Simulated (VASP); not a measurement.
# ZnS: thermal conductivity by Green and Kubo

ZnS, F-43m (no. 216), 216 atoms in the cell. PBE, molecular dynamics; PAW potentials Zn, S (PBE set).

Ensemble: NVE; Target temperature (K): 300; Forces from: machine-learned force field; Force field trained on: 24 atoms, 2x2x2 mesh.

## Input

INCAR.step1:
```
SYSTEM = ZnS
ML_LMLFF = .TRUE.       
ML_MODE  = run          
IBRION   = 0              ! ionic algorithm
ISYM     = 0            
ML_OUTBLOCK= 10           
TEBEG    = 300          
TEEND    = 300          
MDALGO   = 3            
LANGEVIN_GAMMA= 10 10        
ISIF     = 2              ! what is computed and relaxed
NSW      = 4000           ! ionic steps
POTIM    = 2.0            ! step
RANDOM_SEED= 969964 0 0    
```

INCAR.step2, as INCAR.step1 but for:
```
- ML_OUTBLOCK = 10
- MDALGO = 3
- LANGEVIN_GAMMA = 10 10
- NSW = 4000
+ ML_OUTBLOCK = 4
+ MDALGO = 1
+ ANDERSEN_PROB = 0.0
+ NSW = 60000
+ ML_LHEAT = .TRUE.
```

KPOINTS:
```
k-points
0
Gamma
  1 1 1
```

POSCAR.step1:
```
ZnS
1.0
   16.2120000000      0.0000000000      0.0000000000
    0.0000000000     16.2120000000      0.0000000000
    0.0000000000      0.0000000000     16.2120000000
Zn S
108 108
Direct
    0.0833333333      0.0833333333      0.0833333333
    0.0833333333      0.0833333333      0.4166666667
    0.0833333333      0.0833333333      0.7500000000
    0.0833333333      0.4166666667      0.0833333333
    0.0833333333      0.4166666667      0.4166666667
    0.0833333333      0.4166666667      0.7500000000
    0.0833333333      0.7500000000      0.0833333333
    0.0833333333      0.7500000000      0.4166666667
    0.0833333333      0.7500000000      0.7500000000
    0.4166666667      0.0833333333      0.0833333333
    0.4166666667      0.0833333333      0.4166666667
    0.4166666667      0.0833333333      0.7500000000
    0.4166666667      0.4166666667      0.0833333333
    0.4166666667      0.4166666667      0.4166666667
    0.4166666667      0.4166666667      0.7500000000
    0.4166666667      0.7500000000      0.0833333333
    0.4166666667      0.7500000000      0.4166666667
    0.4166666667      0.7500000000      0.7500000000
    0.7500000000      0.0833333333      0.0833333333
    0.7500000000      0.0833333333      0.4166666667
    0.7500000000      0.0833333333      0.7500000000
    0.7500000000      0.4166666667      0.0833333333
    0.7500000000      0.4166666667      0.4166666667
    0.7500000000      0.4166666667      0.7500000000
    0.7500000000      0.7500000000      0.0833333333
    0.7500000000      0.7500000000      0.4166666667
    0.7500000000      0.7500000000      0.7500000000
    0.0833333333      0.2500000000      0.2500000000
    0.0833333333      0.2500000000      0.5833333333
    0.0833333333      0.2500000000      0.9166666667
    0.0833333333      0.5833333333      0.2500000000
    0.0833333333      0.5833333333      0.5833333333
    0.0833333333      0.5833333333      0.9166666667
    0.0833333333      0.9166666667      0.2500000000
    0.0833333333      0.9166666667      0.5833333333
    0.0833333333      0.9166666667      0.9166666667
    0.4166666667      0.2500000000      0.2500000000
    0.4166666667      0.2500000000      0.5833333333
    0.4166666667      0.2500000000      0.9166666667
    0.4166666667      0.5833333333      0.2500000000
    0.4166666667      0.5833333333      0.5833333333
    0.4166666667      0.5833333333      0.9166666667
    0.4166666667      0.9166666667      0.2500000000
    0.4166666667      0.9166666667      0.5833333333
    0.4166666667      0.9166666667      0.9166666667
    0.7500000000      0.2500000000      0.2500000000
    0.7500000000      0.2500000000      0.5833333333
    0.7500000000      0.2500000000      0.9166666667
    0.7500000000      0.5833333333      0.2500000000
    0.7500000000      0.5833333333      0.5833333333
    0.7500000000      0.5833333333      0.9166666667
    0.7500000000      0.9166666667      0.2500000000
    0.7500000000      0.9166666667      0.5833333333
    0.7500000000      0.9166666667      0.9166666667
    0.2500000000      0.0833333333      0.2500000000
    0.2500000000      0.0833333333      0.5833333333
    0.2500000000      0.0833333333      0.9166666667
    0.2500000000      0.4166666667      0.2500000000
    0.2500000000      0.4166666667      0.5833333333
    0.2500000000      0.4166666667      0.9166666667
    0.2500000000      0.7500000000      0.2500000000
    0.2500000000      0.7500000000      0.5833333333
    0.2500000000      0.7500000000      0.9166666667
    0.5833333333      0.0833333333      0.2500000000
    0.5833333333      0.0833333333      0.5833333333
    0.5833333333      0.0833333333      0.9166666667
    0.5833333333      0.4166666667      0.2500000000
    0.5833333333      0.4166666667      0.5833333333
    0.5833333333      0.4166666667      0.9166666667
[... 95 lines left out ...]
    0.1666666667      0.0000000000      0.8333333333
    0.1666666667      0.3333333333      0.1666666667
    0.1666666667      0.3333333333      0.5000000000
    0.1666666667      0.3333333333      0.8333333333
    0.1666666667      0.6666666667      0.1666666667
    0.1666666667      0.6666666667      0.5000000000
    0.1666666667      0.6666666667      0.8333333333
    0.5000000000      0.0000000000      0.1666666667
    0.5000000000      0.0000000000      0.5000000000
    0.5000000000      0.0000000000      0.8333333333
    0.5000000000      0.3333333333      0.1666666667
    0.5000000000      0.3333333333      0.5000000000
    0.5000000000      0.3333333333      0.8333333333
    0.5000000000      0.6666666667      0.1666666667
    0.5000000000      0.6666666667      0.5000000000
    0.5000000000      0.6666666667      0.8333333333
    0.8333333333      0.0000000000      0.1666666667
    0.8333333333      0.0000000000      0.5000000000
    0.8333333333      0.0000000000      0.8333333333
    0.8333333333      0.3333333333      0.1666666667
    0.8333333333      0.3333333333      0.5000000000
    0.8333333333      0.3333333333      0.8333333333
    0.8333333333      0.6666666667      0.1666666667
    0.8333333333      0.6666666667      0.5000000000
    0.8333333333      0.6666666667      0.8333333333
    0.1666666667      0.1666666667      0.0000000000
    0.1666666667      0.1666666667      0.3333333333
    0.1666666667      0.1666666667      0.6666666667
    0.1666666667      0.5000000000      0.0000000000
    0.1666666667      0.5000000000      0.3333333333
    0.1666666667      0.5000000000      0.6666666667
    0.1666666667      0.8333333333      0.0000000000
    0.1666666667      0.8333333333      0.3333333333
    0.1666666667      0.8333333333      0.6666666667
    0.5000000000      0.1666666667      0.0000000000
    0.5000000000      0.1666666667      0.3333333333
    0.5000000000      0.1666666667      0.6666666667
    0.5000000000      0.5000000000      0.0000000000
    0.5000000000      0.5000000000      0.3333333333
    0.5000000000      0.5000000000      0.6666666667
    0.5000000000      0.8333333333      0.0000000000
    0.5000000000      0.8333333333      0.3333333333
    0.5000000000      0.8333333333      0.6666666667
    0.8333333333      0.1666666667      0.0000000000
    0.8333333333      0.1666666667      0.3333333333
    0.8333333333      0.1666666667      0.6666666667
    0.8333333333      0.5000000000      0.0000000000
    0.8333333333      0.5000000000      0.3333333333
    0.8333333333      0.5000000000      0.6666666667
    0.8333333333      0.8333333333      0.0000000000
    0.8333333333      0.8333333333      0.3333333333
    0.8333333333      0.8333333333      0.6666666667
```

Commands (each step's output is kept before the next begins):
```
cat potpaw_PBE.64/Zn/POTCAR potpaw_PBE.64/S/POTCAR > POTCAR
cp ../ML_FF ML_FF
cp INCAR.step1 INCAR
cp POSCAR.step1 POSCAR
mpirun -np 8 vasp_std > vasp.out
cp CONTCAR POSCAR
cp ../ML_FF ML_FF
cp INCAR.step2 INCAR
mpirun -np 8 vasp_std > vasp.out
```

## Result

- Thermal conductivity (W/(m K)): 2.56
- Spread over the three directions (W/(m K)): 1.02
- Mean temperature (K): 295

Running integral:

| Time (fs) | Conductivity (W/(m K)) |
|---|---|
| 0 | 0.00 |
| 1528 | -0.82 |
| 3056 | 7.32 |
| 4592 | 2.91 |
| 6120 | 2.51 |
| 7648 | 4.78 |
| 9176 | 5.55 |
| 10712 | 0.02 |
| 12240 | 0.31 |
| 13768 | -0.16 |

ML_HEAT:
```
NSTEP=         4 QXYZ= -0.93393776E-01 -0.20481610E+00  0.33783459E+00
 NSTEP=         8 QXYZ= -0.14368510E+00 -0.31455296E+00  0.30174339E+00
 NSTEP=        12 QXYZ= -0.19469659E+00 -0.37538821E+00  0.23393917E+00
 NSTEP=        16 QXYZ= -0.22335009E+00 -0.38093320E+00  0.12835534E+00
 NSTEP=        20 QXYZ= -0.20197906E+00 -0.32948672E+00 -0.92543937E-03
 NSTEP=        24 QXYZ= -0.12121018E+00 -0.22841304E+00 -0.12651003E+00
 NSTEP=        28 QXYZ=  0.45732865E-03 -0.99502688E-01 -0.22972149E+00
 NSTEP=        32 QXYZ=  0.12566957E+00  0.31958789E-01 -0.30424713E+00
 NSTEP=        36 QXYZ=  0.21994246E+00  0.15347858E+00 -0.34578311E+00
 NSTEP=        40 QXYZ=  0.27046855E+00  0.26447132E+00 -0.34685229E+00
 NSTEP=        44 QXYZ=  0.28445369E+00  0.35787921E+00 -0.30228580E+00
 NSTEP=        48 QXYZ=  0.27065322E+00  0.40918537E+00 -0.21441095E+00
[... further steps ...]
```

Limits: the forces come from a machine-learned force field (ML_FF) trained on 24 atoms, 2x2x2 mesh in a run that isn't shown, not from a calculation at each step; one short run of one cell: the integral has hardly settled, and the value can be off by half or more.

VASP 6.6.1 took 1144 s on 8 cores (Intel Xeon Platinum 8375C @ 2.90GHz (Ice Lake)), a shared host.
